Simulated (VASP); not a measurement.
# HfO2 (Fm-3m) in VASP: notebook

One crystal, HfO2, is run at these levels: PBEsol+D4+U, BLYP, PBEsol+D3(BJ)+U, revPBE+U; tasks: Born charges and dielectric tensor, electric field gradients, equation of state, optical spectrum.

Everything below comes from runs of VASP 6.6.1. Logs are shortened: lines on timing, memory, paths and dates and some standing lists are left out, and cuts for length are marked.

## Step 1: The crystal as given

Symmetry: Fm-3m, No. 225, cubic system. Conventional cell: a = 5.115 Å, b = 5.115 Å, c = 5.115 Å, α = 90.00°, β = 90.00°, γ = 90.00°. Hf (site symmetry m-3m) has 8 O at 2.21 Å as nearest neighbours. O (site symmetry -43m) is surrounded by 4 Hf at 2.21 Å.

Measurements of this composition are mostly on another form, of space group No. 14.

## Step 2: Born charges and dielectric tensor, PBEsol+D4+U

Input file INCAR:

```
PREC     = Accurate       # precision mode
ENCUT    = 520            # plane-wave cutoff, eV
EDIFF    = 1E-8           # SCF threshold, eV
ISMEAR   = -1             # smearing method
SIGMA    = 0.02           # smearing width, eV
LREAL    = False          # projectors in reciprocal space
LASPH    = True           # aspherical terms in the spheres
NELM     = 60             # most SCF steps
ALGO     = Normal         # electronic algorithm
ISIF     = 2              # what is computed and relaxed
LWAVE    = False          # write WAVECAR
LCHARG   = False          # write CHGCAR
LMAXMIX  = 4              # l up to which the mixer works
LDAU     = True           # DFT+U
LDAUTYPE = 2            
LDAUL    = 2 -1           # shell
LDAUU    = 6.2 0          # U, eV
LDAUJ    = 0 0          
LDAUPRINT= 1            
GGA      = PS             # functional
IVDW     = 13             # dispersion correction
LEPSILON = True           # dielectric tensor by DFPT
```

Input file HfO2.cif:

```cif
data_HfO2
_cell_length_a 5.11500000
_cell_length_b 5.11500000
_cell_length_c 5.11500000
_cell_angle_alpha 90.00000000
_cell_angle_beta 90.00000000
_cell_angle_gamma 90.00000000
_space_group_name_H-M_alt 'Fm-3m'
_space_group_name_Hall '-F 4 2 3'
_space_group_IT_number 225
loop_
_space_group_symop_operation_xyz
'x,y,z'
'-x,-y,-z'
'-y,x,z'
'y,-x,-z'
'-x,-y,z'
'x,y,-z'
'y,-x,z'
'-y,x,-z'
'x,-y,-z'
'-x,y,z'
'-y,-x,-z'
'y,x,z'
'-x,y,-z'
'x,-y,z'
'y,x,-z'
'-y,-x,z'
'z,x,y'
'-z,-x,-y'
'z,-y,x'
'-z,y,-x'
'z,-x,-y'
'-z,x,y'
'z,y,-x'
'-z,-y,x'
'-z,x,-y'
'z,-x,y'
'-z,-y,-x'
'z,y,x'
'-z,-x,y'
'z,x,-y'
'-z,y,x'
'z,-y,-x'
'y,z,x'
'-y,-z,-x'
'x,z,-y'
'-x,-z,y'
'-y,z,-x'
'y,-z,x'
'-x,z,y'
'x,-z,-y'
'-y,-z,x'
'y,z,-x'
'-x,-z,-y'
'x,z,y'
'y,-z,-x'
'-y,z,x'
'x,-z,y'
'-x,z,-y'
'x,y+1/2,z+1/2'
'-x,-y+1/2,-z+1/2'
'-y,x+1/2,z+1/2'
[... 62 lines left out ...]
'-z+1/2,-x,-y+1/2'
'z+1/2,-y,x+1/2'
'-z+1/2,y,-x+1/2'
'z+1/2,-x,-y+1/2'
'-z+1/2,x,y+1/2'
'z+1/2,y,-x+1/2'
'-z+1/2,-y,x+1/2'
'-z+1/2,x,-y+1/2'
'z+1/2,-x,y+1/2'
'-z+1/2,-y,-x+1/2'
'z+1/2,y,x+1/2'
'-z+1/2,-x,y+1/2'
'z+1/2,x,-y+1/2'
'-z+1/2,y,x+1/2'
'z+1/2,-y,-x+1/2'
'y+1/2,z,x+1/2'
'-y+1/2,-z,-x+1/2'
'x+1/2,z,-y+1/2'
'-x+1/2,-z,y+1/2'
'-y+1/2,z,-x+1/2'
'y+1/2,-z,x+1/2'
'-x+1/2,z,y+1/2'
'x+1/2,-z,-y+1/2'
'-y+1/2,-z,x+1/2'
'y+1/2,z,-x+1/2'
'-x+1/2,-z,-y+1/2'
'x+1/2,z,y+1/2'
'y+1/2,-z,-x+1/2'
'-y+1/2,z,x+1/2'
'x+1/2,-z,y+1/2'
'-x+1/2,z,-y+1/2'
'x+1/2,y+1/2,z'
'-x+1/2,-y+1/2,-z'
'-y+1/2,x+1/2,z'
'y+1/2,-x+1/2,-z'
'-x+1/2,-y+1/2,z'
'x+1/2,y+1/2,-z'
'y+1/2,-x+1/2,z'
'-y+1/2,x+1/2,-z'
'x+1/2,-y+1/2,-z'
'-x+1/2,y+1/2,z'
'-y+1/2,-x+1/2,-z'
'y+1/2,x+1/2,z'
'-x+1/2,y+1/2,-z'
'x+1/2,-y+1/2,z'
'y+1/2,x+1/2,-z'
'-y+1/2,-x+1/2,z'
'z+1/2,x+1/2,y'
'-z+1/2,-x+1/2,-y'
'z+1/2,-y+1/2,x'
'-z+1/2,y+1/2,-x'
'z+1/2,-x+1/2,-y'
'-z+1/2,x+1/2,y'
'z+1/2,y+1/2,-x'
'-z+1/2,-y+1/2,x'
'-z+1/2,x+1/2,-y'
'z+1/2,-x+1/2,y'
'-z+1/2,-y+1/2,-x'
'z+1/2,y+1/2,x'
'-z+1/2,-x+1/2,y'
'z+1/2,x+1/2,-y'
'-z+1/2,y+1/2,x'
'z+1/2,-y+1/2,-x'
'y+1/2,z+1/2,x'
'-y+1/2,-z+1/2,-x'
'x+1/2,z+1/2,-y'
'-x+1/2,-z+1/2,y'
'-y+1/2,z+1/2,-x'
'y+1/2,-z+1/2,x'
'-x+1/2,z+1/2,y'
'x+1/2,-z+1/2,-y'
'-y+1/2,-z+1/2,x'
'y+1/2,z+1/2,-x'
'-x+1/2,-z+1/2,-y'
'x+1/2,z+1/2,y'
'y+1/2,-z+1/2,-x'
'-y+1/2,z+1/2,x'
'x+1/2,-z+1/2,y'
'-x+1/2,z+1/2,-y'
loop_
_atom_site_label
_atom_site_type_symbol
_atom_site_symmetry_multiplicity
_atom_site_Wyckoff_symbol
_atom_site_fract_x
_atom_site_fract_y
_atom_site_fract_z
_atom_site_occupancy
Hf1 Hf 4 a 0.0000000000 0.0000000000 0.0000000000 1
O1 O 8 c 0.2500000000 0.2500000000 0.7500000000 1
```

Input file KPOINTS:

```
regular mesh
0
Gamma
  5 5 5
```

Input file POSCAR:

```
Hf O 
 1.0000000000000000
     5.1150000000000002    0.0000000000000000    0.0000000000000000
     0.0000000000000000    5.1150000000000002    0.0000000000000000
     0.0000000000000000    0.0000000000000000    5.1150000000000002
 Hf  O  
   4   8
Cartesian
  0.0000000000000000  0.0000000000000000  0.0000000000000000
  0.0000000000000000  2.5575000000000001  2.5575000000000001
  2.5575000000000001  0.0000000000000000  2.5575000000000001
  2.5575000000000001  2.5575000000000001  0.0000000000000000
  1.2787500000000001  1.2787500000000001  3.8362500000000002
  3.8362500000000002  3.8362500000000002  1.2787500000000001
  3.8362500000000002  1.2787500000000001  3.8362500000000002
  1.2787500000000001  3.8362500000000002  1.2787500000000001
  3.8362500000000002  3.8362500000000002  3.8362500000000002
  1.2787500000000001  1.2787500000000001  1.2787500000000001
  1.2787500000000001  3.8362500000000002  3.8362500000000002
  3.8362500000000002  1.2787500000000001  1.2787500000000001
```

Potentials or basis: VASP PAW PBE potentials, release 64 (Hf_pv, O).

Run with:

```
$ ase convert -i cif -o vasp HfO2.cif POSCAR
$ cat potpaw_PBE.64/Hf_pv/POTCAR potpaw_PBE.64/O/POTCAR > POTCAR
$ mpirun -np 1 vasp_std > vasp.out
```

OUTCAR:

```text
PREC = Accurate
   ENCUT = 520
   EDIFF = 1E-8
   ISMEAR = -1
   LREAL = False
   LASPH = True
   NELM = 60
   ISIF = 2
   GGA = PS
   IVDW = 13
   LEPSILON = True

 ion  position               nearest neighbor table
   1  0.000  0.000  0.000-   5 2.21   6 2.21   7 2.21   8 2.21   9 2.21  10 2.21  11 2.21  12 2.21
                             4 3.62   2 3.62   3 3.62   2 3.62   3 3.62   2 3.62   4 3.62   2 3.62
   2  0.000  0.500  0.500-   5 2.21   6 2.21   7 2.21   8 2.21   9 2.21  10 2.21  11 2.21  12 2.21
                             4 3.62   1 3.62   3 3.62   1 3.62   4 3.62   1 3.62   3 3.62   1 3.62
   3  0.500  0.000  0.500-   5 2.21   6 2.21   7 2.21   8 2.21   9 2.21  10 2.21  11 2.21  12 2.21
                             4 3.62   1 3.62   2 3.62   1 3.62   4 3.62   2 3.62   4 3.62   4 3.62
   4  0.500  0.500  0.000-   5 2.21   6 2.21   7 2.21   8 2.21   9 2.21  10 2.21  11 2.21  12 2.21
                             3 3.62   1 3.62   2 3.62   2 3.62   3 3.62   1 3.62   3 3.62   3 3.62
   5  0.250  0.250  0.750-   1 2.21   2 2.21   3 2.21   4 2.21
   6  0.750  0.750  0.250-   1 2.21   2 2.21   3 2.21   4 2.21
   7  0.750  0.250  0.750-   1 2.21   2 2.21   3 2.21   4 2.21
   8  0.250  0.750  0.250-   1 2.21   2 2.21   3 2.21   4 2.21
   9  0.750  0.750  0.750-   1 2.21   2 2.21   3 2.21   4 2.21
  10  0.250  0.250  0.250-   1 2.21   2 2.21   3 2.21   4 2.21
  11  0.250  0.750  0.750-   1 2.21   2 2.21   3 2.21   4 2.21
  12  0.750  0.250  0.250-   1 2.21   2 2.21   3 2.21   4 2.21

  LATTYP: Found a simple cubic cell.
 ALAT       =     5.1150000000

  Lattice vectors:

 A1 = (   5.1150000000,   0.0000000000,   0.0000000000)
 A2 = (   0.0000000000,   5.1150000000,   0.0000000000)
 A3 = (   0.0000000000,   0.0000000000,   5.1150000000)

Analysis of symmetry for initial positions (statically):
=====================================================================
 Subroutine PRICEL returns following result:

  LATTYP: Found a face centered cubic cell.
 ALAT       =     5.1150000000

  Lattice vectors:

 A1 = (   2.5575000000,  -2.5575000000,   0.0000000000)
 A2 = (   2.5575000000,   0.0000000000,   2.5575000000)
 A3 = (   0.0000000000,  -2.5575000000,   2.5575000000)

   4 primitive cells build up your supercell.

 Routine SETGRP: Setting up the symmetry group for a
 simple cubic supercell.

 Subroutine GETGRP returns: Found 48 space group operations
 (whereof 48 operations were pure point group operations)
 out of a pool of 48 trial point group operations.

The static configuration has the point symmetry O_h .

Analysis of symmetry for dynamics (positions and initial velocities):
=====================================================================
 Subroutine PRICEL returns following result:

  LATTYP: Found a face centered cubic cell.
[... 887 lines left out ...]

  energy  without entropy=     -114.2713494934  energy(sigma->0) =     -114.27134949

 HEAD OF MICROSCOPIC STATIC DIELECTRIC TENSOR (INDEPENDENT PARTICLE, excluding Hartree and local field effects)
 ------------------------------------------------------
           4.656936     0.000000    -0.000000
           0.000000     4.656936    -0.000000
           0.000000     0.000000     4.656936
 ------------------------------------------------------

 Free energy of the ion-electron system (eV)
  ---------------------------------------------------
  ---------------------------------------------------
  free energy    TOTEN  =        -1.38100664 eV

  energy without entropy =       -1.38100664

------------------------ aborting loop because EDIFF is reached ----------------------------------------

  DFT-D4 for vdW energy calculation

  Edisp (eV):   -1.29416
[... 11 lines left out ...]
 Free energy of the ion-electron system (eV)
  ---------------------------------------------------
  ---------------------------------------------------
  free energy    TOTEN  =        -1.38100662 eV

  energy without entropy =       -1.38100662

------------------------ aborting loop because EDIFF is reached ----------------------------------------

  DFT-D4 for vdW energy calculation

  Edisp (eV):   -1.29416

 PIEZOELECTRIC TENSOR FIELD DIRECTION 3  (e Angst)
 -----------------------------------------------------------------------------
     0.00124  0.00000  0.00000           ( -0.00005  0.00000  0.00000)
     0.00000  0.00124  0.00000           (  0.00000 -0.00005  0.00000)
     0.00000  0.00000 -0.00316           (  0.00000  0.00000 -0.00014)

 PIEZOELECTRIC TENSOR FIELD DIRECTION 3  (C/m^2)
 -----------------------------------------------------------------------------
     0.00015  0.00000  0.00000
     0.00000  0.00015  0.00000
     0.00000  0.00000 -0.00038

 MACROSCOPIC STATIC DIELECTRIC TENSOR (including local field effects in DFT)
 ------------------------------------------------------
           4.508712     0.000000     0.000000
           0.000000     4.508712    -0.000000
          -0.000000    -0.000000     4.508712
 ------------------------------------------------------

 PIEZOELECTRIC TENSOR (including local field effects)  for field in x, y, z        (e  Angst)
          XX          YY          ZZ          XY          YZ          ZX
  --------------------------------------------------------------------------------
  x     0.00000     0.00000     0.00000     0.00000     0.00000     0.00000
  y     0.00000     0.00000     0.00000     0.00000     0.00000     0.00000
  z     0.00000     0.00000     0.00000     0.00000     0.00000     0.00000

 PIEZOELECTRIC TENSOR (including local field effects)  for field in x, y, z        (C/m^2)
          XX          YY          ZZ          XY          YZ          ZX
  --------------------------------------------------------------------------------
  x     0.00000     0.00000     0.00000     0.00000     0.00000     0.00000
  y     0.00000     0.00000     0.00000     0.00000     0.00000     0.00000
  z     0.00000     0.00000     0.00000     0.00000     0.00000     0.00000

 BORN EFFECTIVE CHARGES (including local field effects) (in |e|, cummulative output)
 ---------------------------------------------------------------------------------
 ion    1
    1     4.93364    -0.00000    -0.00000
    2    -0.00000     4.93364    -0.00000
    3     0.00000    -0.00000     4.93364
 ion    2
    1     4.93364     0.00000     0.00000
    2    -0.00000     4.93364    -0.00000
    3     0.00000    -0.00000     4.93364
 ion    3
    1     4.93364    -0.00000     0.00000
    2     0.00000     4.93364    -0.00000
    3     0.00000    -0.00000     4.93364
 ion    4
    1     4.93364    -0.00000     0.00000
    2    -0.00000     4.93364     0.00000
    3     0.00000    -0.00000     4.93364
 ion    5
[... 16 lines left out ...]
    1    -2.46682    -0.00000     0.00000
    2    -0.00000    -2.46682     0.00000
    3    -0.00000     0.00000    -2.46682
 ion   10
    1    -2.46682    -0.00000     0.00000
    2    -0.00000    -2.46682     0.00000
    3    -0.00000     0.00000    -2.46682
 ion   11
    1    -2.46682     0.00000     0.00000
    2    -0.00000    -2.46682    -0.00000
    3    -0.00000     0.00000    -2.46682
 ion   12
    1    -2.46682    -0.00000     0.00000
    2    -0.00000    -2.46682    -0.00000
    3    -0.00000    -0.00000    -2.46682
```

Wall time 11 min (1 thread of Intel Xeon Platinum 8559C (Emerald Rapids), shared host); peak memory 0.51 GiB.

What came out:

| Item | Value |
| --- | --- |
| Band gap on the k mesh | 4.33 eV |
| Electronic dielectric tensor (diagonal) | 4.51 |
| Born charges (mean of the diagonal) | Hf +4.93; O -2.47 e |
| Dispersion energy per atom | -0.108 eV |

Electronic dielectric tensor:
```
4.51 0.00 0.00
0.00 4.51 0.00
0.00 0.00 4.51
```

Born effective charge tensors (e):
atom 1, Hf
```
4.93 0.00 0.00
0.00 4.93 0.00
0.00 0.00 4.93
```
atom 2, Hf
```
4.93 0.00 0.00
0.00 4.93 0.00
0.00 0.00 4.93
```
atom 3, Hf
```
4.93 0.00 0.00
0.00 4.93 0.00
0.00 0.00 4.93
```
atom 4, Hf
```
4.93 0.00 0.00
0.00 4.93 0.00
0.00 0.00 4.93
```
atom 5, O
```
-2.47  0.00  0.00
 0.00 -2.47  0.00
 0.00  0.00 -2.47
```
atom 6, O
```
-2.47  0.00  0.00
 0.00 -2.47  0.00
 0.00  0.00 -2.47
```
atom 7, O
```
-2.47  0.00  0.00
 0.00 -2.47  0.00
 0.00  0.00 -2.47
```
atom 8, O
```
-2.47  0.00  0.00
 0.00 -2.47  0.00
 0.00  0.00 -2.47
```
atom 9, O
```
-2.47  0.00  0.00
 0.00 -2.47  0.00
 0.00  0.00 -2.47
```
atom 10, O
```
-2.47  0.00  0.00
 0.00 -2.47  0.00
 0.00  0.00 -2.47
```
atom 11, O
```
-2.47  0.00  0.00
 0.00 -2.47  0.00
 0.00  0.00 -2.47
```
atom 12, O
```
-2.47  0.00  0.00
 0.00 -2.47  0.00
 0.00  0.00 -2.47
```

Eigenvalues of the final occupation matrices:
```tsv
site	spin	trace	eigenvalues
site 1 d	1	0.58	0.05 0.05 0.16 0.16 0.16
site 1 d	2	0.58	0.05 0.05 0.16 0.16 0.16
site 2 d	1	0.58	0.05 0.05 0.16 0.16 0.16
site 2 d	2	0.58	0.05 0.05 0.16 0.16 0.16
site 3 d	1	0.58	0.05 0.05 0.16 0.16 0.16
site 3 d	2	0.58	0.05 0.05 0.16 0.16 0.16
site 4 d	1	0.58	0.05 0.05 0.16 0.16 0.16
site 4 d	2	0.58	0.05 0.05 0.16 0.16 0.16
```

Caveat: spin-orbit coupling is left out, which moves the levels of the heavy elements; an odd mesh through Γ misses points on the zone boundary, where band edges often lie.

(Continued in part 2 of 2.)
